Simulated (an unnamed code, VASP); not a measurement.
# TiZn3 (P6_3/mmc): VASP beside the unnamed code, part 2 of 2

Aim: how closely do two programs agree when they are given the same cell, functional and k mesh? The cell is taken from a series of runs on this material, whose earlier steps may have relaxed, scaled, displaced or heated it; both programs get it as it stands.

VASP 6.6.1 and the unnamed code.

So far: The starting structure; the unnamed code: relaxation of cell and atoms, r2SCAN.

## (3) VASP: relaxation of cell and atoms, r2SCAN

Level of this step: r2SCAN; plane waves and PAW (Ti_sv, Zn) (VASP).

The same cell, functional, mesh and smearing now go to VASP, with its own data sets.

Lines of VASP's logs that name or quote its potential files are left out.

Input file INCAR:

```
SYSTEM = TiZn3
PREC = Accurate
ENCUT = 550
EDIFF = 1E-07
NELM = 120
ISMEAR = -1
SIGMA = 0.05
LREAL = .FALSE.
ALGO = Normal
METAGGA = R2SCAN
LASPH = .TRUE.
NBANDS = 59
LORBIT = 11
LWAVE = .FALSE.
LCHARG = .FALSE.
ISIF = 3
IBRION = 2
NSW = 80
EDIFFG = -0.005
GGA_COMPAT = .FALSE.
NELMIN = 4
LMIXTAU = .TRUE.
KPAR = 2
```

Input file POSCAR:

```
TiZn3
1.0
    5.5714610000      0.0000000000      0.0000000000
   -2.7857310000      4.8250270000      0.0000000000
    0.0000000000      0.0000000000      4.3019740000
Ti Zn
2 6
Direct
    0.6666666228      0.3333332734      0.2500000000
    0.3333332894      0.6666666068      0.7500000000
    0.3295346387      0.1647672814      0.7500000000
    0.8352326148      0.1647672814      0.7500000000
    0.8352326148      0.6704652575      0.7500000000
    0.6704652735      0.8352325988      0.2500000000
    0.1647672974      0.8352325988      0.2500000000
    0.1647672974      0.3295346227      0.2500000000
```

Input file KPOINTS:

```
Automatic mesh
0
Gamma
8 8 9
0 0 0
```

Potentials, in the order of the species: Ti_sv and Zn (PBE family, release 64).

On the command line:

```bash
$ mpirun -np 2 vasp_std
```

Numbers of over 12 decimals in the logs are rounded to 6 here.

Output:

```text
[banner, memory and clock lines left out]
running    2 mpi-ranks, on    1 nodes
 distrk:  each k-point on    1 cores,    2 groups
 distr:  one band on    1 cores,    1 groups

 POSCAR found type information on POSCAR TiZn
 POSCAR found :  2 types and       8 ions
|                                                                             |
|               ----> ADVICE to this user running VASP <----                  |
|                                                                             |
|     You enforced a specific xc type in the INCAR file but a different       |
|     [... a line on the potential file left out ...]
|     I HOPE YOU KNOW WHAT YOU ARE DOING!                                     |
|                                                                             |

 LDA part: xc-table for (None), standard interpolation
 POSCAR, INCAR and KPOINTS ok, starting setup
 FFT: planning ... GRIDC
 FFT: planning ... GRID_SOFT
 FFT: planning ... GRID
 WAVECAR not read
 entering main loop
       N       E                     dE             d eps       ncg     rms          rms(c)
DAV:   1     0.891176119376E+03    0.89118E+03   -0.48204E+04  5932   0.266E+03
DAV:   2     0.290255159116E+02   -0.86215E+03   -0.83611E+03  5900   0.610E+02
DAV:   3    -0.876948825269E+02   -0.11672E+03   -0.11299E+03  6894   0.203E+02
DAV:   4    -0.984443443117E+02   -0.10749E+02   -0.10480E+02  9061   0.490E+01
DAV:   5    -0.990182765607E+02   -0.57393E+00   -0.57311E+00  7205   0.779E+00    0.171E+01
DAV:   6    -0.840194566773E+02    0.14999E+02   -0.29890E+01  6947   0.491E+01    0.788E+00
DAV:   7    -0.811088484395E+02    0.29106E+01   -0.50227E+00  6600   0.134E+01    0.588E+00
DAV:   8    -0.804948664677E+02    0.61398E+00   -0.10278E+00  7327   0.769E+00    0.170E+00
DAV:   9    -0.809514937466E+02   -0.45663E+00   -0.62306E-01  6226   0.387E+00    0.858E-01
DAV:  10    -0.810702661602E+02   -0.11877E+00   -0.14775E-01  6149   0.218E+00    0.270E-01
DAV:  11    -0.810881288880E+02   -0.17863E-01   -0.37266E-02  6219   0.109E+00    0.151E-01
DAV:  12    -0.810919438296E+02   -0.38149E-02   -0.31775E-03  6619   0.351E-01    0.588E-02
DAV:  13    -0.810944733603E+02   -0.25295E-02   -0.86218E-04  6146   0.182E-01    0.275E-02
DAV:  14    -0.810946865229E+02   -0.21316E-03   -0.17007E-04  6993   0.851E-02    0.219E-02
DAV:  15    -0.810948301688E+02   -0.14365E-03   -0.19828E-04  6450   0.852E-02    0.685E-03
DAV:  16    -0.810948655032E+02   -0.35334E-04   -0.33437E-05  7163   0.371E-02    0.971E-03
DAV:  17    -0.810948688835E+02   -0.33803E-05   -0.11053E-06  6471   0.560E-03    0.113E-02
DAV:  18    -0.810948654692E+02    0.34143E-05   -0.26593E-06  6804   0.980E-03    0.262E-03
DAV:  19    -0.810948640100E+02    0.14592E-05   -0.14616E-06  6626   0.813E-03    0.123E-03
DAV:  20    -0.810948631599E+02    0.85005E-06   -0.15384E-07  5076   0.190E-03    0.166E-03
DAV:  21    -0.810948634551E+02   -0.29511E-06   -0.74032E-08  3419   0.203E-03    0.106E-03
DAV:  22    -0.810948648224E+02   -0.13673E-05   -0.57161E-08  3289   0.168E-03    0.813E-04
DAV:  23    -0.810948646800E+02    0.14238E-06   -0.13346E-08  3220   0.593E-04    0.631E-04
DAV:  24    -0.810948645819E+02    0.98127E-07   -0.37796E-09  3205   0.433E-04
   1 F= -.81094865E+02 E0= -.81079181E+02  d E =-.810949E+02
[...]
2 F= -.81095226E+02 E0= -.81079490E+02  d E =-.361375E-03
[...]
3 F= -.81095208E+02 E0= -.81079457E+02  d E =-.342922E-03
 curvature:  -0.64 expect dE=-0.267E-03 dE for cont linesearch -0.680E-08
 trial: gam= 0.48980 g(F)=  0.111E-03 g(S)=  0.303E-03 ort =-0.300E-05 (trialstep = 0.106E+01)
 search vector abs. value=  0.616E-03
 bond charge predicted
       N       E                     dE             d eps       ncg     rms          rms(c)
DAV:   1    -0.810972557591E+02   -0.20483E-02   -0.16160E-01  6890   0.246E+00    0.344E-01
DAV:   2    -0.810960162238E+02    0.12395E-02   -0.98261E-03  7009   0.982E-01    0.132E-01
DAV:   3    -0.810957543715E+02    0.26185E-03   -0.61098E-04  7232   0.168E-01    0.931E-02
DAV:   4    -0.810956296986E+02    0.12467E-03   -0.26476E-04  7339   0.135E-01    0.389E-02
DAV:   5    -0.810955897925E+02    0.39906E-04   -0.71320E-05  8163   0.565E-02    0.148E-02
DAV:   6    -0.810955931216E+02   -0.33292E-05   -0.24119E-05  6255   0.314E-02    0.625E-03
DAV:   7    -0.810955966603E+02   -0.35387E-05   -0.91979E-06  6249   0.161E-02    0.188E-03
DAV:   8    -0.810955978118E+02   -0.11515E-05   -0.10729E-06  6126   0.618E-03    0.109E-03
DAV:   9    -0.810955973450E+02    0.46679E-06   -0.80120E-08  3782   0.198E-03    0.335E-04
DAV:  10    -0.810955974818E+02   -0.13676E-06   -0.33816E-08  3178   0.124E-03    0.191E-04
DAV:  11    -0.810955974721E+02    0.96970E-08   -0.76106E-09  3121   0.664E-04
   4 F= -.81095597E+02 E0= -.81079857E+02  d E =-.389969E-03
 trial-energy change:   -0.000390  1 .order   -0.000263   -0.000437   -0.000089
 step:   1.1375(harm=  1.3266)  dis= 0.00217  next Energy=   -81.095601 (dE=-0.393E-03)
 reached required accuracy - stopping structural energy minimisation
```

Hardware: 2 MPI ranks of Intel Xeon Platinum 8488C (Sapphire Rapids), shared host.

From OUTCAR (step 3):

```text
ion  position               nearest neighbor table
   1  0.667  0.333  0.250-   3 2.70   3 2.70   5 2.70   5 2.70   4 2.70   4 2.70   7 2.79   7 2.79
                             8 2.79   8 2.79   6 2.79   6 2.79
   2  0.333  0.667  0.750-   6 2.70   6 2.70   8 2.70   8 2.70   7 2.70   7 2.70   4 2.79   4 2.79
                             5 2.79   5 2.79   3 2.79   3 2.79
   3  0.330  0.165  0.750-   7 2.67   7 2.67   8 2.67   8 2.67   1 2.70   1 2.70   5 2.75   4 2.75
                             2 2.79   2 2.79   5 2.82   4 2.82
   4  0.835  0.165  0.750-   8 2.67   8 2.67   6 2.67   6 2.67   1 2.70   1 2.70   3 2.75   5 2.75
                             2 2.79   2 2.79   3 2.82   5 2.82
   5  0.835  0.670  0.750-   7 2.67   7 2.67   6 2.67   6 2.67   1 2.70   1 2.70   3 2.75   4 2.75
                             2 2.79   2 2.79   3 2.82   4 2.82
   6  0.670  0.835  0.250-   4 2.67   4 2.67   5 2.67   5 2.67   2 2.70   2 2.70   8 2.75   7 2.75
                             1 2.79   1 2.79   8 2.82   7 2.82
   7  0.165  0.835  0.250-   5 2.67   5 2.67   3 2.67   3 2.67   2 2.70   2 2.70   6 2.75   8 2.75
                             1 2.79   1 2.79   6 2.82   8 2.82
   8  0.165  0.330  0.250-   4 2.67   4 2.67   3 2.67   3 2.67   2 2.70   2 2.70   6 2.75   7 2.75
                             1 2.79   1 2.79   6 2.82   7 2.82

  LATTYP: Found a hexagonal cell.
 ALAT       =     5.5714610000
 C/A-ratio  =     0.7721446852

 Subroutine GETGRP returns: Found 24 space group operations
 (whereof 12 operations were pure point group operations)

The static configuration has the point symmetry D_3d.
 The point group associated with its full space group is D_6h.

 Found     50 irreducible k-points:

   k-points           NKPTS =     50   k-points in BZ     NKDIM =     50   number of bands    NBANDS=     59

   dimension x,y,z NGX =    48 NGY =   48 NGZ =   36
   dimension x,y,z NGXF=    96 NGYF=   96 NGZF=   72

   ENCUT  =  550.0 eV  40.42 Ry    6.36 a.u.  10.65 10.65  8.23*2*pi/ulx,y,z

   NELECT =      96.0000    total number of electrons

 k-points in reciprocal lattice and weights: Automatic mesh
   0.00000000  0.00000000  0.00000000       0.002
   0.12500000 -0.00000000  0.00000000       0.010
   0.25000000 -0.00000000  0.00000000       0.010
   0.37500000 -0.00000000  0.00000000       0.010
   0.50000000 -0.00000000  0.00000000       0.005
   0.12500000  0.12500000  0.00000000       0.010
   0.25000000  0.12500000  0.00000000       0.021
   0.37500000  0.12500000  0.00000000       0.021
   0.25000000  0.25000000  0.00000000       0.010
[...]
0.25000000  0.25000000  0.44444444       0.021
   0.37500000  0.25000000  0.44444444       0.021

 average (electrostatic) potential at core
       1 -80.7936       2 -80.7936       3 -40.1755       4 -40.1755       5 -40.1755
       6 -40.1755       7 -40.1755       8 -40.1755

 E-fermi :   4.8879

 k-point     1 :       0.0000    0.0000    0.0000
  band No.  band energies     occupation
    ...
     42       1.4314      2.00000
     43       1.4525      2.00000
     44       1.9502      2.00000
     45       1.9502      2.00000
     46       3.0653      2.00000
     47       5.0917      0.03342
     48       5.0917      0.03342
     49       5.3307      0.00029
     50       5.3307      0.00029
     51       6.1130      0.00000
    ...

 k-point     2 :       0.1250   -0.0000    0.0000
  band No.  band energies     occupation
    ...
     44       2.3288      2.00000
     45       2.7979      2.00000
     46       3.0714      2.00000
     47       4.8462      1.39463
     48       4.9015      0.86543
     49       5.5729      0.00000
     50       5.6724      0.00000
     51       6.1159      0.00000
     52       6.1357      0.00000
     53       6.3768      0.00000
    ...

 k-point     3 :       0.2500   -0.0000    0.0000
  band No.  band energies     occupation
    ...
     44       2.9721      2.00000
     45       3.0776      2.00000
     46       3.8307      2.00000
     47       4.5636      1.99696
     48       4.7835      1.77936
     49       5.7205      0.00000
     50       5.8461      0.00000
     51       5.9194      0.00000
     52       6.1870      0.00000
     53       6.2231      0.00000
    ...

  Total       -0.0226586     -0.0226586     -0.0346775      0.0000000      0.0000000      0.0000000
  in kB       -0.3133151     -0.3133151     -0.4795088      0.0000000      0.0000000      0.0000000
  external PRESSURE =      -0.3687130 kB  Pullay stress =       0.0000000 kB

  energy-cutoff  :      550.00
  volume of cell :      115.87
      direct lattice vectors                 reciprocal lattice vectors
     5.578735416 -0.000000001 -0.000000000     0.179252093  0.103491258 -0.000000000
    -2.789368210  4.831326831  0.000000000     0.000000000  0.206982478 -0.000000000
     0.000000000  0.000000000  4.298926263     0.000000000 -0.000000000  0.232616225

 POSITION                                       TOTAL-FORCE (eV/Angst)
 -----------------------------------------------------------------------------------
      2.78937      1.61044      1.07473         0.000000     -0.000000     -0.000000
     -0.00000      3.22088      3.22419        -0.000000     -0.000000     -0.000000
      1.37484      0.79377      3.22419        -0.003642     -0.002103      0.000000
      4.20389      0.79377      3.22419         0.003642     -0.002103     -0.000000
      2.78937      3.24379      3.22419        -0.000000      0.004205      0.000000
      1.41452      4.03756      1.07473         0.003642      0.002103     -0.000000
     -1.41453      4.03756      1.07473        -0.003642      0.002103      0.000000
     -0.00000      1.58753      1.07473         0.000000     -0.004205     -0.000000
 -----------------------------------------------------------------------------------
    total drift:                                0.000322      0.001110     -0.000022

  FREE ENERGIE OF THE ION-ELECTRON SYSTEM (eV)
  ---------------------------------------------------
  free  energy   TOTEN  =       -81.0955974721 eV

  energy  without entropy=      -81.0641159881  energy(sigma->0) =      -81.07985673

 reached required accuracy - stopping structural energy minimisation

 total charge
# of ion       s       p       d       tot
------------------------------------------
    1        2.154   6.117   1.900  10.171
    2        2.154   6.117   1.900  10.171
    3        0.623   0.559   9.718  10.901
    4        0.623   0.559   9.718  10.901
    5        0.623   0.559   9.718  10.901
    6        0.623   0.559   9.718  10.901
    7        0.623   0.559   9.718  10.901
    8        0.623   0.559   9.718  10.901
--------------------------------------------------
tot          8.050  15.588  62.110  85.747

[... 3 further parts left out ...]
```

The run keeps the 24 symmetry operations of its start, so it cannot find a distortion of lower symmetry.

## (4) Differences

Known differences besides the potentials themselves: VASP keeps PBE cores, the unnamed code makes them for the functional; the cutoff is 500 eV in the unnamed code and 550 eV in VASP; the unnamed code adds a Pulay correction to the stress that steers its cell, VASP none; in our runs with r2SCAN, forces from VASP's data set Ti_sv part from the unnamed code's all-electron ones, so neither program is the reference here. Total energies have different zeros and are not compared.

Both answers:

```tsv
quantity	unnamed code	VASP	difference
volume (Å³)	115.30	115.87	-0.49 %
edge a after relaxation, in the typed setting (Å)	5.569	5.579	-0.17 %
edge c after relaxation, in the typed setting (Å)	4.293	4.299	-0.14 %
```

## (5) Outcome

```
difference in volume (relaxation of cell and atoms, r2SCAN) : -0.49 %
```

What this shows: The difference in volume is -0.49 % (relaxation of cell and atoms, r2SCAN), within the 1.2 % picked in this series as the mark of a large difference, as far as the stopping tolerances let one tell. Such differences can come from data sets, numerical settings and the points named under the comparisons, not from the functional's error against experiment.

[Lines on the potential files, build, host, timing and source positions are cut from VASP's logs without a mark.]

[Logs are printed without paths, hosts, clocks, repeated set-up lines and the standing remarks that a program may print on its own settings, such as how far it seeks lower states.]

[Hosts, paths, dates, database ids (printed as entryN), source tags and the programs' standing remarks are cut or masked in the printed files.]

[VASP runs that did not converge can be left out without a line of their own.]
